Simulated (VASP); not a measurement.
# Which native defect does Sb2Pt (Geversite) form most easily?, part 2 of 2

Which native defect is cheapest in Sb2Pt (Geversite), and how does that change with the growth condition? The start is a cell from a database of measured crystal structures.

VASP 6.6.1, plane waves and PAW; the level of theory is named at each step.

So far, formation energy of the neutral defect (eV): step 7 (energies of this defect, 47 atoms, defect vacancy, element …) 3.32.

### 8. The defect cell, 47 atoms, defect Sb vacancy

This step: PBEsol; plane waves and PAW (Pt, Sb) (VASP 6.6.1).

System of this step: Sb31Pt16 (Geversite). The cell holds 47 atoms: 16 Pt and 31 Sb. Cell: a = 11.189 Å, b = 11.189 Å, c = 11.189 Å, α = 109.5°, β = 109.5°, γ = 109.5°. It derives from Sb2Pt (Geversite). Nearest the centre at fractional (0.500, 0.625, 0.250): Pt6 at 2.68 Å, Pt14 at 2.68 Å, Pt9 at 2.68 Å, Sb35 at 2.80 Å, Sb36 at 3.61 Å, Sb42 at 3.61 Å, Sb45 at 3.61 Å, Sb40 at 3.61 Å.

Input file INCAR:

```
SYSTEM = Sb31Pt16
PREC = Normal
ENCUT = 300
EDIFF = 1E-05
NELM = 120
ISMEAR = 1
SIGMA = 0.2
LREAL = Auto
ALGO = Fast
GGA = PS
NBANDS = 192
LASPH = .TRUE.
LORBIT = 11
LWAVE = .FALSE.
LCHARG = .TRUE.
KPAR = 4
NCORE = 2
IBRION = 2
NSW = 50
ISIF = 2
EDIFFG = -0.03
POTIM = 0.4
MAXMIX = 40
ISYM = 2
```

Input file POSCAR:

```
Sb31Pt16
1.0
   -6.4602121530      6.4602121530      6.4602121530
    6.4602121530     -6.4602121530      6.4602121530
    6.4602121530      6.4602121530     -6.4602121530
Pt Sb
16 31
Direct
    0.5000000000      0.2500000000      0.2500000000
    0.0000000000      0.7500000000      0.2500000000
    0.0000000000      0.2500000000      0.7500000000
    0.5000000000      0.7500000000      0.7500000000
    0.2500000000      0.2500000000      0.5000000000
    0.7500000000      0.7500000000      0.5000000000
    0.7500000000      0.2500000000      0.0000000000
    0.2500000000      0.7500000000      0.0000000000
    0.2500000000      0.5000000000      0.2500000000
    0.7500000000      0.0000000000      0.2500000000
    0.7500000000      0.5000000000      0.7500000000
    0.2500000000      0.0000000000      0.7500000000
    0.0000000000      0.0000000000      0.0000000000
    0.5000000000      0.5000000000      0.0000000000
    0.5000000000      0.0000000000      0.5000000000
    0.0000000000      0.5000000000      0.5000000000
    0.0000000000      0.1248077900      0.2500000000
    0.0000000000      0.6248077900      0.7500000000
    0.5000000000      0.1248077900      0.7500000000
    0.6248077900      0.2500000000      0.5000000000
    0.1248077900      0.7500000000      0.5000000000
    0.1248077900      0.2500000000      0.0000000000
    0.6248077900      0.7500000000      0.0000000000
    0.2500000000      0.5000000000      0.6248077900
    0.7500000000      0.0000000000      0.6248077900
    0.7500000000      0.5000000000      0.1248077900
    0.2500000000      0.0000000000      0.1248077900
    0.6251922100      0.6251922100      0.6251922100
    0.1251922100      0.1251922100      0.6251922100
    0.1251922100      0.6251922100      0.1251922100
    0.6251922100      0.1251922100      0.1251922100
    0.5000000000      0.3751922100      0.7500000000
    0.0000000000      0.8751922100      0.7500000000
    0.0000000000      0.3751922100      0.2500000000
    0.5000000000      0.8751922100      0.2500000000
    0.3751922100      0.7500000000      0.5000000000
    0.8751922100      0.2500000000      0.5000000000
    0.8751922100      0.7500000000      0.0000000000
    0.3751922100      0.2500000000      0.0000000000
    0.7500000000      0.5000000000      0.3751922100
    0.2500000000      0.0000000000      0.3751922100
    0.2500000000      0.5000000000      0.8751922100
    0.7500000000      0.0000000000      0.8751922100
    0.3748077900      0.3748077900      0.3748077900
    0.8748077900      0.8748077900      0.3748077900
    0.8748077900      0.3748077900      0.8748077900
    0.3748077900      0.8748077900      0.8748077900
```

Input file KPOINTS:

```
Automatic mesh
0
Gamma
3 3 3
0 0 0
```

Potentials, in the order of the species: Pt and Sb (PBE family, release 64).

Started as:

```console
$ mpirun -np 8 vasp_std
```

It took 9.3 min on 8 MPI ranks of AMD EPYC 9R45, shared host; peak memory 3.2 GiB; 74 min of CPU time.

This run has no spin polarisation. Its electron count is odd, so without a moment it is a metal by construction. The run keeps the 3 symmetry operations of its start, so it cannot find a distortion of lower symmetry.

Relaxation path:

```tsv
step	energy less that of the first step (eV)	largest force (eV/Å)
1	0.0000	0.6499
2	-0.1076	0.5972
3	-0.1599	0.5232
4	-0.1607	0.5099
5	-0.2044	0.4984
6	-0.2619	0.3865
7	-0.2978	0.3440
8	-0.3116	0.2929
9	-0.3117	0.2323
10	-0.3284	0.0979
11	-0.3297	0.0928
12	-0.3296	0.1012
13	-0.3410	0.0631
14	-0.3428	0.0682
15	-0.3477	0.0599
16	-0.3480	0.0518
17	-0.3504	0.0291
```

The atoms that moved most (Å):

```tsv
atom	dx	dy	dz	length
Sb35	-0.268	0.268	-0.268	0.464
Pt14	-0.061	-0.041	0.054	0.091
Pt6	0.054	0.061	0.041	0.091
Pt9	0.041	-0.054	-0.061	0.091
Sb44	0.019	-0.050	0.061	0.081
Sb39	0.061	-0.019	0.050	0.081
Sb40	0.050	-0.061	0.019	0.081
Sb32	-0.052	-0.021	0.040	0.069
```

Numbers from this step:

```
electronic cycles       : 141
electrons               : 315
free energy (TOTEN)     : -274.0655 eV
energy at zero smearing : -274.0716 eV
Fermi energy            : 8.719 eV
```

Valence density in the bc plane at fractional x = 0.500, through the centre, with atoms of Pt and Sb within 0.45 Å of it. It is the smooth field of the valence electrons, not physical close to the nuclei.

Ten steps, logarithmic in the rise over the least value, from '0' (-0.2 e/Å³) to '9' (3.3 e/Å³), each cell a mean:
```
6554444445556899986555555445556
5544444444456788865555555555555
4444555444456676655555555555555
4455555555556665544555667665554
4555556555655665444556888865544
5553056666522565444568999875444
5653456666524555444568999765444
5666655556555554445567887655445
5666555555555544455556666555555
7766544444444445555555555555556
8876554444444455555555555555678
9986555544444556655544555556789
9876555554445566555444445556799
8765555555555555544444444456788
6555555555555555444444444555666
5444556677665544444444445566655
4444567898765444444444456555655
4444578999865444444444565305554
4445679998754444444444565345554
4455678876554444444444566555544
4555566665555444444444555555444
5555555555555556665544444444445
5655544555555678887554444444455
6655444555556789987655554444556
```
Columns run along b (11.2 Å), rows up along c (11.2 Å). Atoms in or near the plane, at fractional coordinates: Pt at (0.25, 0.25), Pt at (0.75, 0.75), Pt at (0.50, 0.99), Pt at (0.00, 0.50), Sb at (0.12, 0.75), Sb at (0.37, 0.74), Sb at (0.83, 0.25).

The run ended after 17 ionic steps, 0.350 eV below its first step, once the forces on the free atoms met EDIFFG = -0.03.

The 4 first neighbours (Pt and Sb) lie 2.71 Å from the site on average (2.68 to 2.80) in the perfect crystal and 2.66 Å on average after the relaxation (-2.0 %, spread from 2.34 to 2.76 Å).

### 9. This defect's formation energies, 47 atoms, defect vacancy, element Sb

This step: point defect, PBEsol; plane waves and PAW (VASP 6.6.1).

No new run; the numbers come from the runs before.

Numbers from this step:

```yaml
formation_energy_of_the_neutral_defect: 3.070 eV
```

Formation energy:

```tsv
formation energy (eV)	largest move (Å)
3.07	0.4639
```

E_f is E(defect cell) less E(perfect cell), corrected for the atoms exchanged with their references.

References, in eV an atom: Pt -6.972 (crystal Fm-3m) and Sb -4.560 (crystal R-3m). They were run at the supercell's cutoff and functional, without U, and count each element from its own phase.

### 10. Relaxing the defect, 48 atoms, defect Pt on the Sb site

This step: PBEsol; plane waves and PAW (Pt, Sb) (VASP 6.6.1).

System of this step: Sb31Pt17 (Geversite). The cell holds 48 atoms: 17 Pt and 31 Sb. Its edges and angles: a = 11.189 Å, b = 11.189 Å, c = 11.189 Å, α = 109.5°, β = 109.5°, γ = 109.5°. It derives from Sb2Pt (Geversite). Nearest the centre at fractional (0.500, 0.625, 0.250): Pt17 at 0.00 Å, Pt6 at 2.68 Å, Pt14 at 2.68 Å, Pt9 at 2.68 Å, Sb36 at 2.80 Å, Sb37 at 3.61 Å, Sb43 at 3.61 Å, Sb46 at 3.61 Å.

INCAR, as its differences from that of step 8:

```diff
@@ -1,2 +1,2 @@
-SYSTEM = Sb31Pt16
+SYSTEM = Sb31Pt17
 PREC = Normal
@@ -10,3 +10,3 @@
 GGA = PS
-NBANDS = 192
+NBANDS = 200
 LASPH = .TRUE.
```

POSCAR, as its differences from that of step 8:

```diff
@@ -1,2 +1,2 @@
-Sb31Pt16
+Sb31Pt17
 1.0
@@ -6,3 +6,3 @@
 Pt Sb
-16 31
+17 31
 Direct
@@ -24,2 +24,3 @@
     0.0000000000      0.5000000000      0.5000000000
+    0.5000000000      0.6248077900      0.2500000000
     0.0000000000      0.1248077900      0.2500000000
```

KPOINTS is that of step 8.

Started as:

```console
$ mpirun -np 8 vasp_std
```

Run time: 7.4 min. Hardware: 8 MPI ranks; peak memory 3.1 GiB; 59 min of CPU time.

The steps of the relaxation:

```tsv
step	energy less that of the first step (eV)	largest force (eV/Å)
1	0.0000	1.5625
2	-0.1386	1.1774
3	-0.2238	0.3189
4	-0.2271	0.2664
5	-0.2461	0.2059
6	-0.2528	0.3301
7	-0.2646	0.2633
8	-0.2716	0.1428
9	-0.2786	0.1163
10	-0.2786	0.1142
11	-0.2815	0.0497
12	-0.2816	0.0649
13	-0.2829	0.0454
14	-0.2831	0.0415
15	-0.2839	0.0242
```

The atoms that moved most (Å):

```tsv
atom	dx	dy	dz	length
Sb36	-0.148	0.148	-0.148	0.256
Sb45	0.001	-0.028	0.042	0.050
Sb40	0.042	-0.001	0.028	0.050
Sb41	0.028	-0.042	0.001	0.050
Sb37	-0.037	0.016	0.027	0.048
Sb46	-0.016	-0.027	-0.037	0.048
Sb43	0.027	0.037	-0.016	0.048
Pt9	0.012	-0.038	-0.002	0.040
```

The run ended after 15 ionic steps, 0.284 eV below its first step, once the forces on the free atoms met EDIFFG = -0.03.

The 4 first neighbours (Pt and Sb) lie 2.71 Å from the site on average (2.68 to 2.80) in the perfect crystal and 2.66 Å on average after the relaxation (-1.7 %, spread from 2.58 to 2.69 Å).

### 11. Energies of this defect, 48 atoms, defect substitution, element Sb

This step: point defect, PBEsol; plane waves and PAW (VASP 6.6.1).

This step runs nothing: it gathers the runs above.

E_f is E(defect cell) less E(perfect cell), corrected for the atoms exchanged with their references.

References, in eV an atom: Pt -6.972 (crystal Fm-3m) and Sb -4.560 (crystal R-3m). They were run at the supercell's cutoff and functional, without U, and count each element from its own phase.

### 12. The defect cell, 48 atoms, defect Sb on the Pt site

This step: PBEsol; plane waves and PAW (Sb, Pt) (VASP 6.6.1).

System of this step: Sb11Pt5 (Geversite). The cell holds 48 atoms: 33 Sb and 15 Pt. Cell: a = 11.189 Å, b = 11.189 Å, c = 11.189 Å, α = 109.5°, β = 109.5°, γ = 109.5°. It derives from Sb2Pt (Geversite). Nearest the centre at fractional (0.500, 0.250, 0.250): Sb1 at 0.00 Å, Sb6 at 2.68 Å, Sb13 at 2.68 Å, Sb30 at 2.68 Å, Sb26 at 2.68 Å, Sb25 at 2.68 Å, Sb17 at 2.68 Å, Sb2 at 4.19 Å.

INCAR, as its differences from that of step 10:

```diff
@@ -1,2 +1,2 @@
-SYSTEM = Sb31Pt17
+SYSTEM = Sb11Pt5
 PREC = Normal
@@ -10,3 +10,3 @@
 GGA = PS
-NBANDS = 200
+NBANDS = 192
 LASPH = .TRUE.
```

POSCAR, as its differences from that of step 10:

```diff
@@ -1,2 +1,2 @@
-Sb31Pt17
+Sb11Pt5
 1.0
@@ -5,21 +5,6 @@
     6.4602121530      6.4602121530     -6.4602121530
-Pt Sb
-17 31
+Sb Pt
+33 15
 Direct
     0.5000000000      0.2500000000      0.2500000000
-    0.0000000000      0.7500000000      0.2500000000
-    0.0000000000      0.2500000000      0.7500000000
-    0.5000000000      0.7500000000      0.7500000000
-    0.2500000000      0.2500000000      0.5000000000
-    0.7500000000      0.7500000000      0.5000000000
-    0.7500000000      0.2500000000      0.0000000000
-    0.2500000000      0.7500000000      0.0000000000
-    0.2500000000      0.5000000000      0.2500000000
-    0.7500000000      0.0000000000      0.2500000000
-    0.7500000000      0.5000000000      0.7500000000
-    0.2500000000      0.0000000000      0.7500000000
-    0.0000000000      0.0000000000      0.0000000000
-    0.5000000000      0.5000000000      0.0000000000
-    0.5000000000      0.0000000000      0.5000000000
-    0.0000000000      0.5000000000      0.5000000000
     0.5000000000      0.6248077900      0.2500000000
@@ -56 +41,16 @@
     0.3748077900      0.8748077900      0.8748077900
+    0.0000000000      0.7500000000      0.2500000000
+    0.0000000000      0.2500000000      0.7500000000
+    0.5000000000      0.7500000000      0.7500000000
+    0.2500000000      0.2500000000      0.5000000000
+    0.7500000000      0.7500000000      0.5000000000
+    0.7500000000      0.2500000000      0.0000000000
+    0.2500000000      0.7500000000      0.0000000000
+    0.2500000000      0.5000000000      0.2500000000
+    0.7500000000      0.0000000000      0.2500000000
+    0.7500000000      0.5000000000      0.7500000000
+    0.2500000000      0.0000000000      0.7500000000
+    0.0000000000      0.0000000000      0.0000000000
+    0.5000000000      0.5000000000      0.0000000000
+    0.5000000000      0.0000000000      0.5000000000
+    0.0000000000      0.5000000000      0.5000000000
```

KPOINTS is that of step 10.

The projector-augmented-wave data sets are Sb and Pt (PBE family, release 64).

Started as:

```console
$ mpirun -np 8 vasp_std
```

The job ended after 7 min (8 MPI ranks; peak memory 3.1 GiB; 55 min of CPU time).

Relaxation path:

```tsv
step	energy less that of the first step (eV)	largest force (eV/Å)
1	0.0000	2.7559
2	-1.2337	1.1064
3	-1.5015	0.5678
4	-1.6004	0.1642
5	-1.6133	0.1795
6	-1.6137	0.1710
7	-1.6262	0.0978
8	-1.6283	0.0534
9	-1.6284	0.0551
10	-1.6308	0.0473
11	-1.6314	0.0489
12	-1.6328	0.0350
13	-1.6329	0.0449
14	-1.6341	0.0178
```

The atoms that moved most (Å):

```tsv
atom	dx	dy	dz	length
Sb25	-0.085	-0.178	0.070	0.210
Sb6	0.085	0.178	-0.070	0.210
Sb17	-0.178	0.070	0.085	0.210
Sb30	0.178	-0.070	-0.085	0.210
Sb13	-0.070	-0.085	-0.178	0.210
Sb26	0.070	0.085	0.178	0.210
Pt39	-0.034	-0.015	0.040	0.054
Pt37	0.034	0.015	-0.040	0.054
```

The run ended after 14 ionic steps, 1.634 eV below its first step, once the forces on the free atoms met EDIFFG = -0.03.

The 6 first neighbours (Sb) lie 2.68 Å from the site in the perfect crystal and 2.89 Å on average after the relaxation (+7.8 %).

### 13. This defect's formation energies, 48 atoms, defect substitution, element Pt

This step: point defect, PBEsol; plane waves and PAW (VASP 6.6.1).

This step runs nothing: it gathers the runs above.

The formation energy is the energy of the relaxed defect cell less that of the perfect cell, with each removed atom booked to its reference and each added atom taken from it.

References, in eV an atom: Pt -6.972 (crystal Fm-3m) and Sb -4.560 (crystal R-3m). They were run at the supercell's cutoff and functional, without U, and count each element from its own phase.

### 14. All defects in both limits

This step: native point defects, PBEsol; plane waves and PAW (VASP 6.6.1).

Derived from the runs above.

Neutral cells; the limits come from the host's formation enthalpy alone. Formation energies:

```tsv
defect	charge	formation energy, Pt-rich (eV)	formation energy, Sb-rich (eV)
Pt vacancy	0	3.319	1.805
Sb vacancy	0	2.313	3.07
Pt on the Sb site	0	1.169	3.44
Sb on the Pt site	0	3.491	1.22
```

### 15. What came out

| Quantity | Value |
| --- | --- |
| host formation enthalpy | -0.505 eV/atom |

What this shows: In the Pt-rich limit the cheapest defect is the Pt on the Sb site, at 1.17 eV. In the Sb-rich limit the cheapest defect is the Sb on the Pt site, at 1.22 eV. The supercell of 48 atoms is small. Potential shifts are not applied, only the charges listed were run, and a negative energy can also mean that the host's structure gives way. Each defect was run on one site, no other kinds were tried, and all belong to one structure, the phase of space group Pa-3. The limits are set by the pure elements; where other compounds of the two lie between, the true range is narrower and the order of defects can differ.

[Lines on the potential files, build, host, timing and source positions are cut from VASP's logs without a mark.]

[Logs are printed without paths, hosts, clocks, repeated set-up lines and the standing remarks that a program may print on its own settings, such as how far it seeks lower states.]

[Hosts, paths, dates, database ids (printed as entryN), source tags and the programs' standing remarks are cut or masked in the printed files.]

[Runs that stopped without an error message from VASP are left out.]

[In band tables of VASP the shares of atoms and orbitals are scaled to a sum of 1 inside the atoms' spheres.]
